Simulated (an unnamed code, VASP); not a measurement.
# Cross-check of NaAg2 (Fd-3m) between VASP and the unnamed code

One calculation is typed for both programs; each brings its own data sets. How far apart do they land? The cell is taken from a series of runs on this material, whose earlier steps may have relaxed, scaled, displaced or heated it; both programs get it as it stands.

Method: plane waves, with VASP 6.6.1 beside it; PBE, in the unnamed code.

### 1. Set-up

Symmetry: Fd-3m, No. 227, cubic system. The conventional cell has a = 7.913 Å, b = 7.913 Å, c = 7.913 Å, α = 90.00°, β = 90.00°, γ = 90.00°. Na has 12 Ag at 3.28 Å and 4 Na at 3.43 Å nearest. Nearest to Ag lie 6 Ag at 2.80 Å and 6 Na at 3.28 Å. Farther neighbours are not listed.

### 2. The unnamed code: relaxation of cell and atoms, PBE

The unnamed code runs on its default PAW (the set named soft_2) files.

The relaxed volume is the usual yardstick between codes: in a stiff, nearly cubic crystal its relative difference is about their pressure difference at one cell divided by the bulk modulus.

input.yaml

```yaml
crystal:
  lattice:
    - [0.0, 3.9563163, 3.9563163]
    - [3.9563163, 0.0, 3.9563163]
    - [3.9563163, 3.9563163, 0.0]
  atoms:
    - { symbol: Na, position: [0.75, 0.75, 0.75] }
    - { symbol: Na, position: [0.5, 0.5, 0.5] }
    - { symbol: Ag, position: [0.125, 0.625, 0.125] }
    - { symbol: Ag, position: [0.125, 0.125, 0.625] }
    - { symbol: Ag, position: [0.625, 0.125, 0.125] }
    - { symbol: Ag, position: [0.125, 0.125, 0.125] }
basis:
  ecutwfc: 420
  xc_grid: 2
hamiltonian:
  xc: pbe
kpoints:
  mp_grid: { grid: [9, 9, 9] }
scf:
  occupations: { method: fermi_dirac, width: 0.05 }
  max_iter: 150
output:
  forces: true
  stress: true
relax:
  f_tol: 0.01
  max_steps: 60
  cell: {}
checkpoint:
  write: "../pbe.run"
  compress: false
  write_wavefunctions: false
  write_every: 100000
```

Launch:

```
$ dft run input.yaml --threads 1 --pin off --max-ram 2355MiB --backend cpu --events-out ev --progress --plain --runs-dir out
```

Numbers of over 12 decimals in the logs are rounded to 6 here.

The log of the run:

```text
Engine: dft, x86_64-unknown-linux-gnu
Pseudopotentials: kind: paw
Pseudopotential: Na, paw, valence charge 9, recommended cutoff 420 eV (normal), Na.paw
Pseudopotential: Ag, paw, valence charge 19, recommended cutoff 420 eV (normal), Ag.paw
Functional definition: PBE
  parameter kappa = 0.804
  parameter beta = 0.066725
  exchange = pbe_x(kappa = kappa, mu = beta*pi^2/3)
  correlation = pbe_c(beta = beta)
Crystal: 6 atoms, lattice volume = 123.852 Å³
Basis set: ecut = 420 eV, 2421 PW (Γ), exchange–correlation on 80×80×80 points (8 copies of the dense FFT grid, shifted against one another)
Bands: 57, of which v1, the nominal top of the filled ones, is band 47 counted from 1 (46 counted from 0)
Symmetry: 48 space group operations
Space group: Fd-3m (ITA 227), of the structure as read, at distance tolerance 5.0e-5 Å
k-points: 35 of 729
Non-local potential: Na, projectors of the file, l = 0: 3, l = 1: 2, l = 2: 1
Non-local potential: Ag, projectors of the file, l = 0: 3, l = 1: 2, l = 2: 2, l = 3: 1
PAW form: soft (Blöchl's): semilocal exchange-correlation on the pseudo side does not see the compensation charge
PAW one-centre angular grid: Na, 110 points (default); XC on 64 Gauss nodes
PAW one-centre angular grid: Ag, 590 points (default); XC on 64 Gauss nodes
Initial density: superposition of atomic densities (neutral atoms: chi_scale 0, normalization atom), corrected by the library's trained network
Initial wavefunctions: pseudopotential atomic-orbital guess
Functional: x = pbe(κ = 0.804, μ = 0.219515), c = pbe(β = 0.066725)
SCF iter   1: F=—  HF=-33335.625456 eV  |F-HF|=—  |Δ(HF+E_count)|=         —  Δρ=1.24e-3  dr2=1.74e-3  ethr=1.77e-3  ⟨swp⟩=5.7  Hψ=6375  notcnv=0  defer=47
preconditioner: auto → LDOS  [metal: Δε(μ)=0.008 eV  Ē_g=13.378 eV  σ=0.050 eV  W_gap=0.04  n_scr=26 (ndim 8)  ℏωp=25.4 eV  f_vac=0.035  D(μ)=1.69/eV (n_scr^D=8)  β→1.0]
SCF iter   2: F=—  HF=-33335.628435 eV  |F-HF|=—  |Δ(HF+E_count)|=   2.98e-3  Δρ=1.66e-3  dr2=2.77e-3  ethr=1.85e-6  ⟨swp⟩=2.1  Hψ=3966  notcnv=0  defer=85
SCF iter   3: F=—  HF=-33335.627709 eV  |F-HF|=—  |Δ(HF+E_count)|=   7.26e-4  Δρ=3.97e-4  dr2=1.60e-4  ethr=1.85e-6  ⟨swp⟩=2.0  Hψ=3532  notcnv=0  defer=85
SCF iter   4: F=—  HF=-33335.627669 eV  |F-HF|=—  |Δ(HF+E_count)|=   3.99e-5  Δρ=6.96e-5  dr2=3.50e-6  ethr=1.70e-7  ⟨swp⟩=2.1  Hψ=2769  notcnv=0  defer=85
SCF iter   5: F=—  HF=-33335.627659 eV  |F-HF|=—  |Δ(HF+E_count)|=   1.02e-5  Δρ=1.47e-5  dr2=1.88e-7  ethr=3.72e-9  ⟨swp⟩=2.1  Hψ=2954  notcnv=0  defer=85
SCF iter   6: F=-33335.627659 eV  HF=-33335.627659 eV  |F-HF|=7.04e-9  |Δ(HF+E_count)|=   7.57e-8  Δρ=1.99e-6  dr2=3.03e-9  ethr=1.06e-10  ⟨swp⟩=4.0  Hψ=6003  notcnv=0
SCF 1 converged in 6 iterations: F = -33335.627659 eV  dr2 = 3.03e-9
  greatest PAW one-centre occupation: 1.000 electrons in one spin orbital (limit 2), on the Ag atom at site 5 (counted from 0), in its partial waves of l = 0
relax step   1: F+E_penalty+E_count = -33335.62765886 eV  Δ(F+E_penalty+E_count) = +0.000e0 eV  max|allowed force component| = 8.770e-18 eV/Å  Δτ_max = 0.0000 Å  P = +2.165 GPa  Ω = 123.852 Å³  (6 SCF iters, dr2 threshold 1.00e-7 eV, accepted)
[...]
relax step   2: F+E_penalty+E_count = -33335.66018332 eV  Δ(F+E_penalty+E_count) = -3.252e-2 eV  max|allowed force component| = 1.908e-17 eV/Å  Δτ_max = 0.0000 Å  P = -0.106 GPa  Ω = 129.407 Å³  energy of the carried Pulay correction = -1.370e-3 eV  (6 SCF iters, dr2 threshold 6.00e-7 eV, accepted)
[...]
relax step   3: F+E_penalty+E_count = -33335.66034709 eV  Δ(F+E_penalty+E_count) = -1.638e-4 eV  max|allowed force component| = 3.277e-17 eV/Å  Δτ_max = 0.0000 Å  P = -0.009 GPa  Ω = 129.136 Å³  energy of the carried Pulay correction = -1.304e-3 eV  (5 SCF iters, dr2 threshold 2.83e-8 eV, accepted)
[...]
relax step   4: F+E_penalty+E_count = -33335.66148161 eV  Δ(F+E_penalty+E_count) = -1.135e-3 eV  max|allowed force component| = 2.525e-17 eV/Å  Δτ_max = 0.0000 Å  P = -0.020 GPa  Ω = 129.136 Å³  stress off target by 2.02e-2 GPa  SCF on the basis re-selected at this cell (its energy is not comparable with the rows above)  (6 SCF iters)
basis re-selected at this cell: Δ(F+E_penalty+E_count) = -1.135e-3 eV, ΔP = -0.011 GPa vs the last step (what re-selecting the basis moved, of the pressure what is left beyond the Pulay correction that the steps carried, after the strain that the cell walked since its last selection, with what the two solves' SCF thresholds leave and, on support functions, any second-order correction that the steps lacked; it is no m [...]
SCF converged after 6 iterations
Free energy (F): -33335.661482 eV
Harris-Foulkes:  -33335.661482 eV  (|F-HF|=7.28e-12)
Internal energy: -33335.647387 eV  (E = F + TS)
E sigma→0 (E₀):  -33335.654434 eV
Entropy (-TS):   -0.014095 eV (-2.349 meV/atom)
Fermi energy:    10.149230 eV
--- Per-component energies (eV) ---
  E_band       = -1802.775549
  E_kinetic    = 2350.955031
  E_local      = -14560.055181  (includes V_loc(G=0)·N_el)
  E_nonlocal   = 548.534712
  E_hartree    = 6311.321966
  E_xc         = -816.989480
  E_vxc        = -1038.966606  (∫ρ·V_xc dr)
  E_paw        = -16133.881416  (= ΣΔE_a)
  E_vpaw       = -1725.888543  (= ΣTr[D̂ρ^β])
  E_aug_tail   = 0.001153  (compensation charges beyond the density's cutoff)
  E_ewald      = -11035.534172
  E_smearing   = -0.014095  (= −TS)
  E_closure    = -0.000000  (closes the sum)
  Σ components = -33335.661482   (vs F -33335.661482, Δ=0.00e0)
--- Forces (eV/Å), atoms counted from 1 ---
  atom   1  Na    -0.00000000    -0.00000000    -0.00000000
  atom   2  Na     0.00000000     0.00000000     0.00000000
  atom   3  Ag     0.00000000     0.00000000     0.00000000
  atom   4  Ag     0.00000000    -0.00000000    -0.00000000
  atom   5  Ag     0.00000000    -0.00000000    -0.00000000
  atom   6  Ag     0.00000000     0.00000000    -0.00000000
  max |Σ_I F_I| component: 6.94e-18 eV/Å
--- Stress (GPa, compression-positive) ---
       -0.020246       0.000000       0.000000
        0.000000      -0.020246       0.000000
        0.000000       0.000000      -0.020246
  P = ⅓ Tr σ = -0.0202 GPa (-0.202 kbar)
--- Relaxed structure (3 steps of the walk, 3 accepted, 1 SCFs on fresh bases) ---
  F+E_penalty+E_count = -33335.66148161 eV   max|allowed force component| = 2.525e-17 eV/Å   (the final SCF, on the basis selected at the relaxed cell)
  cell:  # Å, volume = 129.1356 Å³
    - [0, 4.011795, 4.011795]
    - [4.011795, 0, 4.011795]
    - [4.011795, 4.011795, 0]
  atoms:
    - { symbol: Na, position: [0.750000, 0.750000, 0.750000] }
    - { symbol: Na, position: [0.5, 0.5, 0.5] }
    - { symbol: Ag, position: [0.125, 0.625, 0.125] }
    - { symbol: Ag, position: [0.125, 0.125, 0.625] }
    - { symbol: Ag, position: [0.625, 0.125, 0.125] }
    - { symbol: Ag, position: [0.125, 0.125, 0.125] }
```

The job ended after 18 s (1 thread of Intel Xeon Platinum 8488C (Sapphire Rapids), shared host; peak memory 0.56 GiB).

### 3. VASP: relaxation of cell and atoms, PBE

The same cell, functional, mesh and smearing now go to VASP, with its own data sets.

Lines of VASP's logs that name or quote its potential files are left out.

INCAR

```
PREC     = Accurate       # precision mode
ENCUT    = 600            # plane-wave cutoff, eV
EDIFF    = 1E-6           # SCF threshold, eV
ISMEAR   = -1             # smearing method
SIGMA    = 0.05           # smearing width, eV
LREAL    = F              # projectors in reciprocal space
LASPH    = T              # aspherical terms in the spheres
NELM     = 60             # most SCF steps
ALGO     = Normal         # electronic algorithm
ISIF     = 3              # what is computed and relaxed
LWAVE    = F              # write WAVECAR
LCHARG   = F              # write CHGCAR
GGA      = PE             # functional
IBRION   = 2              # ionic algorithm
NSW      = 80             # ionic steps
EDIFFG   = -0.01          # ionic threshold
```

POSCAR

```
NaAg2
1.0
    0.0000000000      3.9563163000      3.9563163000
    3.9563163000      0.0000000000      3.9563163000
    3.9563163000      3.9563163000      0.0000000000
Na Ag
2 4
Direct
    0.7500000000      0.7500000000      0.7500000000
    0.5000000000      0.5000000000      0.5000000000
    0.1250000000      0.6250000000      0.1250000000
    0.1250000000      0.1250000000      0.6250000000
    0.6250000000      0.1250000000      0.1250000000
    0.1250000000      0.1250000000      0.1250000000
```

KPOINTS

```
Automatic mesh
0
Gamma
  9 9 9
```

Potentials, in the order of the species: Na_pv and Ag (PBE family, release 64).

Launch:

```
$ mpirun -np 1 vasp_std > vasp.out
```

The log of the run:

```text
[banner, memory and clock lines left out]
POSCAR found type information on POSCAR NaAg
 POSCAR found :  2 types and       6 ions
 LDA part: xc-table for (Slater+PW92), standard interpolation
 POSCAR, INCAR and KPOINTS ok, starting setup
 FFT: planning ... GRIDC
 FFT: planning ... GRID_SOFT
 FFT: planning ... GRID
 WAVECAR not read
 entering main loop
N       E                     dE             d eps       ncg     rms          rms(c)
DAV:   1     0.533709788707E+03    0.53371E+03   -0.31804E+04  2380   0.205E+03
DAV:   2     0.191745840103E+02   -0.51454E+03   -0.50196E+03  2432   0.489E+02
DAV:   3    -0.143423462724E+02   -0.33517E+02   -0.32604E+02  2568   0.123E+02
DAV:   4    -0.151247093973E+02   -0.78236E+00   -0.77700E+00  2572   0.192E+01
DAV:   5    -0.151395219571E+02   -0.14813E-01   -0.14807E-01  2766   0.270E+00    0.840E+00
DAV:   6    -0.141265684696E+02    0.10130E+01   -0.50108E+00  2462   0.149E+01    0.528E+00
DAV:   7    -0.140929818664E+02    0.33587E-01   -0.76236E-02  2470   0.179E+00    0.296E+00
DAV:   8    -0.140743444680E+02    0.18637E-01   -0.22797E-02  2492   0.803E-01    0.164E-01
DAV:   9    -0.140743621987E+02   -0.17731E-04   -0.61035E-04  2638   0.182E-01    0.751E-02
DAV:  10    -0.140743834704E+02   -0.21272E-04   -0.18201E-04  2466   0.988E-02    0.116E-02
DAV:  11    -0.140743830528E+02    0.41761E-06   -0.66751E-06  2626   0.235E-02
   1 F= -.14074383E+02 E0= -.14067549E+02  d E =-.140744E+02
       N       E                     dE             d eps       ncg     rms          rms(c)
DAV:   1    -0.151914472341E+02   -0.11171E+01   -0.20155E+01  2460   0.415E+01    0.742E+00
DAV:   2    -0.141592891678E+02    0.10322E+01   -0.39110E+00  2432   0.143E+01    0.254E+00
DAV:   3    -0.141225810545E+02    0.36708E-01   -0.80340E-02  2594   0.202E+00    0.167E+00
DAV:   4    -0.141067830133E+02    0.15798E-01   -0.23595E-02  2712   0.117E+00    0.130E-01
DAV:   5    -0.141061945003E+02    0.58851E-03   -0.17526E-03  2482   0.327E-01    0.376E-02
DAV:   6    -0.141061397119E+02    0.54788E-04   -0.26191E-04  3222   0.145E-01    0.150E-02
DAV:   7    -0.141061436639E+02   -0.39520E-05   -0.22346E-05  2634   0.346E-02    0.946E-03
DAV:   8    -0.141061428054E+02    0.85849E-06   -0.81237E-06  2408   0.251E-02
   2 F= -.14106143E+02 E0= -.14099148E+02  d E =-.317598E-01
       N       E                     dE             d eps       ncg     rms          rms(c)
DAV:   1    -0.141087682808E+02   -0.26246E-02   -0.45956E-02  2462   0.194E+00    0.346E-01
DAV:   2    -0.141063376389E+02    0.24306E-02   -0.10231E-02  2430   0.748E-01    0.114E-01
DAV:   3    -0.141062557617E+02    0.81877E-04   -0.16975E-04  2522   0.932E-02    0.688E-02
DAV:   4    -0.141062075545E+02    0.48207E-04   -0.49735E-05  2816   0.519E-02    0.479E-03
DAV:   5    -0.141062059460E+02    0.16085E-05   -0.25646E-06  1550   0.144E-02    0.196E-03
DAV:   6    -0.141062054431E+02    0.50290E-06   -0.52973E-07  1226   0.649E-03
   3 F= -.14106205E+02 E0= -.14099202E+02  d E =-.318224E-01
[... lines that VASP prints between these steps are left out, but for these:]
 reached required accuracy - stopping structural energy minimisation
```

[end of part 1 of 2]

[Lines on the potential files, build, host, timing and source positions are cut from VASP's logs without a mark.]

[Logs are printed without paths, hosts, clocks, repeated set-up lines and the standing remarks that a program may print on its own settings, such as how far it seeks lower states.]

[Hosts, paths, dates, database ids (printed as entryN), source tags and the programs' standing remarks are cut or masked in the printed files.]

[VASP runs that did not converge can be left out without a line of their own.]
